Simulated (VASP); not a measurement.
# ZrOs (Pm-3m) in VASP: notebook

One crystal, ZrOs, is run at these levels: LDA, PBE; tasks: electric field gradients.

All numbers are computed with VASP 6.6.1; they aren't measurements. Logs are shortened: lines on timing, memory, paths and dates and some standing lists are left out, and cuts for length are marked.

### 1 The undisturbed crystal

It takes space group Pm-3m (No. 221, cubic). Conventional cell: a = 3.263 Å, b = 3.263 Å, c = 3.263 Å, α = 90.00°, β = 90.00°, γ = 90.00°. Zr (site symmetry m-3m) is surrounded by 8 Os at 2.83 Å. Os (site symmetry m-3m) is surrounded by 8 Zr at 2.83 Å.

### 2 Electric field gradients, LDA (functional lda, volume scaled by 1.04, PAW files)

INCAR reads:

```
  ALGO = Normal
  EDIFF = 1E-8
  ENCUT = 520
  ISIF = 2
  ISMEAR = -1
  LASPH = True
  LCHARG = False
  LEFG = True
  LREAL = False
  LWAVE = False
  NBANDS = 17
  NELM = 100
  PREC = Accurate
  SIGMA = 0.05
```

KPOINTS reads:

```
k-points
0
Gamma
  13 13 13
```

POSCAR reads:

```
ZrOs
1.0
    3.3059391347      0.0000000000      0.0000000000
    0.0000000000      3.3059391347      0.0000000000
    0.0000000000      0.0000000000      3.3059391347
Zr Os
1 1
Direct
    0.5000000000      0.5000000000      0.5000000000
    0.0000000000      0.0000000000      0.0000000000
```

Potentials or basis: VASP PAW LDA potentials, release 64 (Zr_sv, Os).

On the command line:

```sh
cat potpaw_LDA.64/Zr_sv/POTCAR potpaw_LDA.64/Os/POTCAR > POTCAR
mpirun -np 1 vasp_std > vasp.out
```

OUTCAR:

```text
EDIFF = 1E-8
   ENCUT = 520
   ISIF = 2
   ISMEAR = -1
   LASPH = True
   LREAL = False
   NELM = 100
   PREC = Accurate

 ion  position               nearest neighbor table
   1  0.500  0.500  0.500-   2 2.86   2 2.86   2 2.86   2 2.86   2 2.86   2 2.86   2 2.86   2 2.86

   2  0.000  0.000  0.000-   1 2.86   1 2.86   1 2.86   1 2.86   1 2.86   1 2.86   1 2.86   1 2.86

  LATTYP: Found a simple cubic cell.
 ALAT       =     3.3059391347

  Lattice vectors:

 A1 = (   3.3059391347,   0.0000000000,   0.0000000000)
 A2 = (   0.0000000000,   3.3059391347,   0.0000000000)
 A3 = (   0.0000000000,   0.0000000000,   3.3059391347)

Analysis of symmetry for initial positions (statically):
=====================================================================
 Subroutine PRICEL returns:
 Original cell was already a primitive cell.

 Routine SETGRP: Setting up the symmetry group for a
 simple cubic supercell.

 Subroutine GETGRP returns: Found 48 space group operations
 (whereof 48 operations were pure point group operations)
 out of a pool of 48 trial point group operations.

The static configuration has the point symmetry O_h .

Analysis of symmetry for dynamics (positions and initial velocities):
=====================================================================
 Subroutine PRICEL returns:
 Original cell was already a primitive cell.

 Routine SETGRP: Setting up the symmetry group for a
 simple cubic supercell.

 Subroutine GETGRP returns: Found 48 space group operations
 (whereof 48 operations were pure point group operations)
 out of a pool of 48 trial point group operations.

The dynamic configuration has the point symmetry O_h .

 Subroutine INISYM returns: Found 48 space group operations
 (whereof 48 operations are pure point group operations),
 and found     1 'primitive' translations

----------------------------------------------------------------------------------------

                                     Primitive cell

  volume of cell :      36.1314

  direct lattice vectors                    reciprocal lattice vectors
     3.305939135  0.000000000  0.000000000     0.302485908  0.000000000  0.000000000
     0.000000000  3.305939135  0.000000000     0.000000000  0.302485908  0.000000000
     0.000000000  0.000000000  3.305939135     0.000000000  0.000000000  0.302485908

[... 116 lines left out ...]
  volume of cell :       36.13
 maximum number of plane-waves:       986
 NGX is ok and might be reduce to    28
   NGX = 13   NGY = 13   NGZ = 13

 number of electron      20.0000000 magnetization

 Free energy of the ion-electron system (eV)
  ---------------------------------------------------
  ext. energy  EPLUGINS =         0.00000000
  ---------------------------------------------------
  free energy    TOTEN  =       -22.95364356 eV

  energy without entropy =      -22.94845273  energy(sigma->0) =      -22.95104815

 E-fermi :   9.1648     XC(G=0): -12.6270

 val. band max:        9.1602348743   @ k =   0.3846   0.0769   0.0769
 cond. band min:       9.1966070478   @ k =   0.4615   0.3846   0.0000
 fundamental gap:      0.0363721735
 Fermi energy:         9.1647630445

 k-point     1 :       0.0000    0.0000    0.0000
  band No.  band energies     occupation
      1     -39.4115      2.00000
      2     -17.4221      2.00000
      3     -17.4221      2.00000
      4     -17.4221      2.00000
      5       1.4230      2.00000
      6       4.2655      2.00000
[... 457 lines left out ...]
      4     -17.3750      2.00000
      5       3.9612      2.00000
      6       4.9328      2.00000
[... 9 lines left out ...]
     16      14.7641      0.00000
     17      19.1633      0.00000

 [... further k-points ...]
[... 5 lines left out ...]
  --------------------------------------------------------------------------------------
  -------------------------------------------------------------------------------------
  Total       -3.2925596     -3.2925596     -3.2925596     -0.0000000      0.0000000      0.0000000
  in kB     -146.0022875   -146.0022875   -146.0022875     -0.0000000      0.0000000      0.0000000
  external PRESSURE =    -146.0022875 kB  Pullay stress =       0.0000000 kB

 VOLUME and BASIS-vectors are now :
 -----------------------------------------------------------------------------
  energy-cutoff  :      520.00
  volume of cell :       36.13
      direct lattice vectors                 reciprocal lattice vectors
     3.305939135  0.000000000  0.000000000     0.302485908  0.000000000  0.000000000
     0.000000000  3.305939135  0.000000000     0.000000000  0.302485908  0.000000000
     0.000000000  0.000000000  3.305939135     0.000000000  0.000000000  0.302485908

 POSITION                                       TOTAL-FORCE (eV/Angst)
 -----------------------------------------------------------------------------------
      1.65297      1.65297      1.65297         0.000000      0.000000      0.000000
      0.00000      0.00000      0.00000         0.000000      0.000000      0.000000
 -----------------------------------------------------------------------------------
    total drift:                                0.000000      0.000000      0.000000

  FREE ENERGIE OF THE ION-ELECTRON SYSTEM (eV)
  ---------------------------------------------------
  free  energy   TOTEN  =       -22.9536435577 eV

  energy  without entropy=      -22.9484527341  energy(sigma->0) =      -22.95104815

 Electric field gradients (V/A^2)
---------------------------------------------------------------------
 ion       V_xx      V_yy      V_zz      V_xy      V_xz      V_yz
---------------------------------------------------------------------
   1      -0.000    -0.000    -0.000     0.000     0.000    -0.000
   2      -0.000    -0.000    -0.000     0.000     0.000    -0.000
---------------------------------------------------------------------

 Electric field gradients after diagonalization (V/A^2)
 (convention: |V_zz| > |V_xx| > |V_yy|)
----------------------------------------------------------------------
 ion       V_xx      V_yy      V_zz     asymmetry (V_yy - V_xx)/ V_zz
----------------------------------------------------------------------
   1      -0.000    -0.000    -0.000      -0.320
   2      -0.000    -0.000    -0.000      -0.808
----------------------------------------------------------------------

           NMR quadrupolar parameters

 Cq : quadrupolar parameter    Cq=e*Q*V_zz/h
 eta: asymmetry parameters     (V_yy - V_xx)/ V_zz
 Q  : nuclear electric quadrupole moment in mb (millibarn)
----------------------------------------------------------------------
 ion       Cq(MHz)       eta       Q (mb)
----------------------------------------------------------------------
   1      -0.000      -0.320       1.000
   2      -0.000      -0.808       1.000
----------------------------------------------------------------------
```

stdout:

```text
POSCAR found type information on POSCAR ZrOs
 POSCAR found :  2 types and       2 ions
 scaLAPACK will be used
 LDA part: xc-table for (Slater(with rela. corr.)+CA(PZ))
 , standard interpolation
 POSCAR, INCAR and KPOINTS ok, starting setup
 FFT: planning ... GRIDC
 FFT: planning ... GRID_SOFT
 FFT: planning ... GRID
 WAVECAR not read
 entering main loop
ion   1

ion   2
```

Run time: 29 s. Hardware: 1 thread of Intel Xeon Platinum 8559C (Emerald Rapids), shared host; peak memory 0.18 GiB.

Results:

| Quantity | Value |
| --- | --- |
| Free energy | -22.9536 eV |
| Pressure | -14.6 GPa |
| Band gap on the k mesh | none (metal or under the smearing width) |

Electric field gradients, principal values (V/Å²):
```tsv
atom	Vxx	Vyy	Vzz
1 Zr	0.000	0.000	0.000
2 Os	0.000	0.000	0.000
```

The run has no spin-orbit coupling, so splittings on Os are missing.

[end of part 1 of 2]
